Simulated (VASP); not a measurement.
# YPt2 (Fd-3m) in VASP: single point with r2SCAN

Aim: the single point of YPt2 with r2SCAN.

Everything below comes from runs of VASP 6.6.1. Logs are shortened: lines on timing, memory, paths and dates and some standing lists are left out, and cuts for length are marked.

## (1) Starting point

Symmetry: Fd-3m, No. 227, cubic system. The conventional cell has a = 7.590 Å, b = 7.590 Å, c = 7.590 Å, α = 90.00°, β = 90.00°, γ = 90.00°. Around Y (site symmetry -43m) lie 12 Pt at 3.15 Å and 4 Y at 3.29 Å. Pt (site symmetry -3m) is surrounded by 6 Pt at 2.68 Å.

## (2) Single point, r2SCAN

POSCAR reads:

```
YPt2
1.0
    0.0000000000      3.7950000000      3.7950000000
    3.7950000000      0.0000000000      3.7950000000
    3.7950000000      3.7950000000      0.0000000000
Y Pt
2 4
Direct
    0.0000000000      0.0000000000      0.0000000000
    0.2500000000      0.2500000000      0.2500000000
    0.6250000000      0.6250000000      0.6250000000
    0.1250000000      0.6250000000      0.6250000000
    0.6250000000      0.6250000000      0.1250000000
    0.6250000000      0.1250000000      0.6250000000
```

INCAR.step1 reads:

```
SYSTEM = YPt2
PREC     = Accurate       ! precision mode
ENCUT    = 520            ! plane-wave cutoff, eV
ISMEAR   = 1              ! smearing method
SIGMA    = 0.15           ! smearing width, eV
LREAL    = .False.        ! projectors in reciprocal space
LASPH    = .True.         ! aspherical terms in the spheres
NELM     = 80             ! most SCF steps
NBANDS   = 40             ! bands
GGA      = PE             ! functional
ALGO     = Normal         ! electronic algorithm
EDIFF    = 1E-4           ! SCF threshold, eV
LWAVE    = .True.         ! write WAVECAR
LCHARG   = .False.        ! write CHGCAR
```

INCAR.step2 reads:

```
SYSTEM = YPt2
PREC     = Accurate       ! precision mode
ENCUT    = 520            ! plane-wave cutoff, eV
EDIFF    = 1E-6           ! SCF threshold, eV
ISMEAR   = 1              ! smearing method
SIGMA    = 0.15           ! smearing width, eV
LREAL    = .False.        ! projectors in reciprocal space
LASPH    = .True.         ! aspherical terms in the spheres
NELM     = 80             ! most SCF steps
ALGO     = Normal         ! electronic algorithm
ISIF     = 2              ! what is computed and relaxed
LWAVE    = .False.        ! write WAVECAR
LCHARG   = .False.        ! write CHGCAR
METAGGA  = R2SCAN         ! meta-GGA
LMIXTAU  = .True.       
NBANDS   = 40             ! bands
ISTART   = 1
```

KPOINTS reads:

```
Automatic mesh
0
Gamma
  4 4 4
  0 0 0
```

Potentials or basis: VASP PAW PBE potentials, release 64 (Y_sv, Pt).

Started as:

```
$ cat potpaw_PBE.64/Y_sv/POTCAR potpaw_PBE.64/Pt/POTCAR > POTCAR
$ cp INCAR.step1 INCAR
$ mpirun -np 1 vasp_std > vasp.out
$ cp INCAR.step2 INCAR
$ mpirun -np 1 vasp_std > vasp.out
```

OUTCAR:

```text
SYSTEM = YPt2
   PREC = Accurate
   ENCUT = 520
   EDIFF = 1E-6
   ISMEAR = 1
   LREAL = .False.
   LASPH = .True.
   NELM = 80
   ISIF = 2
   METAGGA = R2SCAN
   ISTART = 1

 ion  position               nearest neighbor table
   1  0.000  0.000  0.000-   3 3.15   6 3.15   3 3.15   4 3.15   3 3.15   4 3.15   5 3.15   6 3.15
                             6 3.15   5 3.15   5 3.15   4 3.15   2 3.29   2 3.29   2 3.29   2 3.29
   2  0.250  0.250  0.250-   4 3.15   5 3.15   6 3.15   3 3.15   3 3.15   4 3.15   3 3.15   6 3.15
                             5 3.15   4 3.15   5 3.15   6 3.15   1 3.29   1 3.29   1 3.29   1 3.29
   3  0.625  0.625  0.625-   4 2.68   5 2.68   6 2.68   5 2.68   6 2.68   4 2.68   1 3.15   2 3.15
                             1 3.15   2 3.15   1 3.15   2 3.15
   4  0.125  0.625  0.625-   3 2.68   5 2.68   6 2.68   3 2.68   5 2.68   6 2.68   2 3.15   2 3.15
                             1 3.15   1 3.15   2 3.15   1 3.15
   5  0.625  0.625  0.125-   3 2.68   3 2.68   4 2.68   6 2.68   6 2.68   4 2.68   1 3.15   2 3.15
                             1 3.15   2 3.15   1 3.15   2 3.15
   6  0.625  0.125  0.625-   3 2.68   5 2.68   3 2.68   4 2.68   5 2.68   4 2.68   2 3.15   1 3.15
                             1 3.15   2 3.15   2 3.15   1 3.15

  LATTYP: Found a face centered cubic cell.
 ALAT       =     7.5900000000

  Lattice vectors:

 A1 = (   0.0000000000,   3.7950000000,   3.7950000000)
 A2 = (   3.7950000000,   0.0000000000,   3.7950000000)
 A3 = (   3.7950000000,   3.7950000000,   0.0000000000)

Analysis of symmetry for initial positions (statically):
=====================================================================
 Subroutine PRICEL returns:
 Original cell was already a primitive cell.

 Routine SETGRP: Setting up the symmetry group for a
 face centered cubic supercell.

 Subroutine GETGRP returns: Found 48 space group operations
 (whereof 24 operations were pure point group operations)
 out of a pool of 48 trial point group operations.

The static configuration has the point symmetry T_d .
 The point group associated with its full space group is O_h .

Analysis of symmetry for dynamics (positions and initial velocities):
=====================================================================
 Subroutine PRICEL returns:
 Original cell was already a primitive cell.

 Routine SETGRP: Setting up the symmetry group for a
 face centered cubic supercell.

 Subroutine GETGRP returns: Found 48 space group operations
 (whereof 24 operations were pure point group operations)
 out of a pool of 48 trial point group operations.

The dynamic configuration has the point symmetry T_d .
 The point group associated with its full space group is O_h .

 Subroutine INISYM returns: Found 48 space group operations
 (whereof 24 operations are pure point group operations),
 and found     1 'primitive' translations

----------------------------------------------------------------------------------------

                                     Primitive cell

  volume of cell :     109.3114

  direct lattice vectors                    reciprocal lattice vectors
     0.000000000  3.795000000  3.795000000    -0.131752306  0.131752306  0.131752306
     3.795000000  0.000000000  3.795000000     0.131752306 -0.131752306  0.131752306
     3.795000000  3.795000000  0.000000000     0.131752306  0.131752306 -0.131752306

  length of vectors
     5.366940469  5.366940469  5.366940469     0.228201687  0.228201687  0.228201687

  position of ions in fractional coordinates (direct lattice)
     0.000000000  0.000000000  0.000000000
     0.250000000  0.250000000  0.250000000
     0.625000000  0.625000000  0.625000000
     0.125000000  0.625000000  0.625000000
     0.625000000  0.625000000  0.125000000
     0.625000000  0.125000000  0.625000000

  ion indices of the primitive-cell ions
   primitive index   ion index
                 1           1
                 2           2
                 3           3
                 4           4
                 5           5
                 6           6

----------------------------------------------------------------------------------------

 KPOINTS: Automatic mesh

Automatic generation of k-mesh.
 Grid dimensions read from file:
 generate k-points for:    4    4    4

 Generating k-lattice:

  Cartesian coordinates                     Fractional coordinates (reciprocal lattice)
    -0.032938076  0.032938076  0.032938076     0.250000000  0.000000000  0.000000000
     0.032938076 -0.032938076  0.032938076     0.000000000  0.250000000  0.000000000
     0.032938076  0.032938076 -0.032938076     0.000000000  0.000000000  0.250000000

  Length of vectors
     0.057050422  0.057050422  0.057050422

  Shift w.r.t. Gamma in fractional coordinates (k-lattice)
     0.000000000  0.000000000  0.000000000

 Subroutine IBZKPT returns following result:
 ===========================================

 Found      8 irreducible k-points:

 Following reciprocal coordinates:
            Coordinates               Weight
  0.000000  0.000000  0.000000      1.000000
  0.250000  0.000000  0.000000      8.000000
  0.500000  0.000000  0.000000      4.000000
  0.250000  0.250000  0.000000      6.000000
  0.500000  0.250000  0.000000     24.000000
 -0.250000  0.250000  0.000000     12.000000
  0.500000  0.500000  0.000000      3.000000
 -0.250000  0.500000  0.250000      6.000000
   k-points           NKPTS =      8   k-points in BZ     NKDIM =      8   number of bands    NBANDS=     40
   number of dos      NEDOS =    301   number of ions     NIONS =      6
   total plane-waves  NPLWV =  64000
   dimension x,y,z NGX =    40 NGY =   40 NGZ =   40
   dimension x,y,z NGXF=    80 NGYF=   80 NGZF=   80
   ions per type =               2   4
   NGX,Y,Z   is equivalent  to a cutoff of  12.39, 12.39, 12.39 a.u.
   NGXF,Y,Z  is equivalent  to a cutoff of  24.78, 24.78, 24.78 a.u.
 SYSTEM =  YPt2
   PREC   = accura    normal or accurate (medium, high low for compatibility)
   ISTART =      1    job   : 0-new  1-cont  2-samecut
   ICHARG =      0    charge: 1-file 2-atom 10-const
   ISPIN  =      1    spin polarized calculation?
   LNONCOLLINEAR =      F non collinear calculations
   LSORBIT =      F    spin-orbit coupling
   LASPH  =      T    aspherical Exc in radial PAW
   ENCUT  =  520.0 eV  38.22 Ry    6.18 a.u.   9.98  9.98  9.98*2*pi/ulx,y,z
   NELM   =     80;   NELMIN=  2; NELMDL=  0     # of ELM steps
   EDIFF  = 0.1E-05   stopping-criterion for ELM
   LREAL  =      F    real-space projection
   EDIFFG = 0.1E-04   stopping-criterion for IOM
   NSW    =      0    number of steps for IOM
   IBRION =     -1    ionic relax: 0-MD 1-quasi-New 2-CG
   NFREE  =      0    steps in history (QN), initial steepest desc. (CG)
   ISIF   =      2    stress and relaxation
   ISYM   =      2    0-nonsym 1-usesym 2-fastsym
   POTIM  = 0.5000    time-step for ionic-motion
   TEBEG  =    0.0;   TEEND  =   0.0 temperature during run
   PSTRESS=    0.0 pullay stress
   NELECT =      62.0000    total number of electrons
   NUPDOWN=      -1.0000    fix difference up-down
   EMIN   =  10.00;   EMAX   =-10.00  energy-range for DOS
   EFERMI =   0.00;   METHOD = LEGACY
   ISMEAR =     1;   SIGMA  =   0.15  broadening in eV -4-tet -1-fermi 0-gaus
   EFERMI_NEDOS =   21; number of points for ismear=-14 and -15
   IALGO  =     38    algorithm
   IMIX   =      4    mixing-type and parameters
     AMIX     =   0.40;   BMIX     =  1.00
     AMIX_MAG =   1.60;   BMIX_MAG =  1.00
  volume/ion in A,a.u.               =      18.22       122.94
  Fermi-wavevector in a.u.,A,eV,Ry     =   1.355138  2.560840 24.985736  1.836400
  Thomas-Fermi vector in A             =   2.482251
   LORBIT       =      0    0 simple, 1 ext, 2 COOP (PROOUT), +10 PAW based schemes
   METAGGA = R2SCAN    functional components
   LHFCALC =     F    Hartree Fock is set to
   AEXX    =    0.0000 exact exchange contribution
   IVDW    =     0    specifies the selected vdW correction
   LEPSILON=     F    determine dielectric tensor
   LRPA    =     F    only Hartree local field effects (RPA)
 non-spin polarized calculation
 Methfessel and Paxton  Order N= 1 SIGMA  =   0.15
  energy-cutoff  :      520.00
  volume of cell :      109.31
 maximum number of plane-waves:      2954
   NGX = 19   NGY = 19   NGZ = 19

 number of electron      62.0000005 magnetization

 Free energy of the ion-electron system (eV)
  ---------------------------------------------------
  ext. energy  EPLUGINS =         0.00000000
  ---------------------------------------------------
  free energy    TOTEN  =      -253.72598517 eV

  energy without entropy =     -253.72111490  energy(sigma->0) =     -253.72436175

 E-fermi :   8.5479     XC(G=0): -13.1564

 val. band max:        8.4132462369   @ k =   0.2500   0.0000   0.0000
 cond. band min:       8.5772230764   @ k =   0.2500   0.2500   0.0000
 fundamental gap:      0.1639768395
 Fermi energy:         8.5479095353

 k-point     1 :       0.0000    0.0000    0.0000
  band No.  band energies     occupation
      1     -35.9752      2.00000
      2     -35.8488      2.00000
      3     -15.4685      2.00000
      4     -15.4685      2.00000
      5     -15.4685      2.00000
      6     -15.1267      2.00000
[... 32 lines left out ...]
     39      13.7405      0.00000
     40      13.7405      0.00000

 k-point     2 :       0.2500    0.0000    0.0000
  band No.  band energies     occupation
      1     -35.9616      2.00000
      2     -35.8622      2.00000
      3     -15.4840      2.00000
      4     -15.4840      2.00000
      5     -15.4662      2.00000
      6     -15.1394      2.00000
[... 247 lines left out ...]
     39      12.9116      0.00000
     40      12.9116      0.00000

 k-point     8 :      -0.2500    0.5000    0.2500
  band No.  band energies     occupation
      1     -35.9117      2.00000
      2     -35.9117      2.00000
      3     -15.5485      2.00000
      4     -15.5485      2.00000
      5     -15.2995      2.00000
      6     -15.2995      2.00000
[... 32 lines left out ...]
     39      12.7180      0.00000
     40      12.7180      0.00000

------------------------ aborting loop because EDIFF is reached ----------------------------------------

  FORCE on cell =-STRESS in cart. coord.  units (eV):
  Direction    XX          YY          ZZ          XY          YZ          ZX
  --------------------------------------------------------------------------------------
  -------------------------------------------------------------------------------------
  Total        3.1790049      3.1790049      3.1790049      0.0000000      0.0000000      0.0000000
  in kB       46.5946922     46.5946922     46.5946922      0.0000000      0.0000000      0.0000000
  external PRESSURE =      46.5946922 kB  Pullay stress =       0.0000000 kB

 VOLUME and BASIS-vectors are now :
 -----------------------------------------------------------------------------
  energy-cutoff  :      520.00
  volume of cell :      109.31
      direct lattice vectors                 reciprocal lattice vectors
     0.000000000  3.795000000  3.795000000    -0.131752306  0.131752306  0.131752306
     3.795000000  0.000000000  3.795000000     0.131752306 -0.131752306  0.131752306
     3.795000000  3.795000000  0.000000000     0.131752306  0.131752306 -0.131752306

 POSITION                                       TOTAL-FORCE (eV/Angst)
 -----------------------------------------------------------------------------------
      0.00000      0.00000      0.00000        -0.000000      0.000000     -0.000000
      1.89750      1.89750      1.89750         0.000000     -0.000000      0.000000
      4.74375      4.74375      4.74375        -0.000000     -0.000000     -0.000000
      4.74375      2.84625      2.84625        -0.000000     -0.000000     -0.000000
      2.84625      2.84625      4.74375        -0.000000     -0.000000     -0.000000
      2.84625      4.74375      2.84625        -0.000000     -0.000000     -0.000000
 -----------------------------------------------------------------------------------
    total drift:                                0.000000      0.000000      0.000000

  FREE ENERGIE OF THE ION-ELECTRON SYSTEM (eV)
  ---------------------------------------------------
  free  energy   TOTEN  =      -253.7259851682 eV

  energy  without entropy=     -253.7211149031  energy(sigma->0) =     -253.72436175
```

It took 3.5 min on 1 thread of AMD EPYC 7R13 (Zen 3), shared host; peak memory 0.24 GiB.

Results:

- Free energy: -253.7260 eV
- Pressure: 4.7 GPa
- Band gap on the k mesh: none (metal or under the smearing width)

Caveat: the PAW data sets were made with another functional, which shifts forces and pressure a little. The run has no spin-orbit coupling, so splittings on Pt are missing.
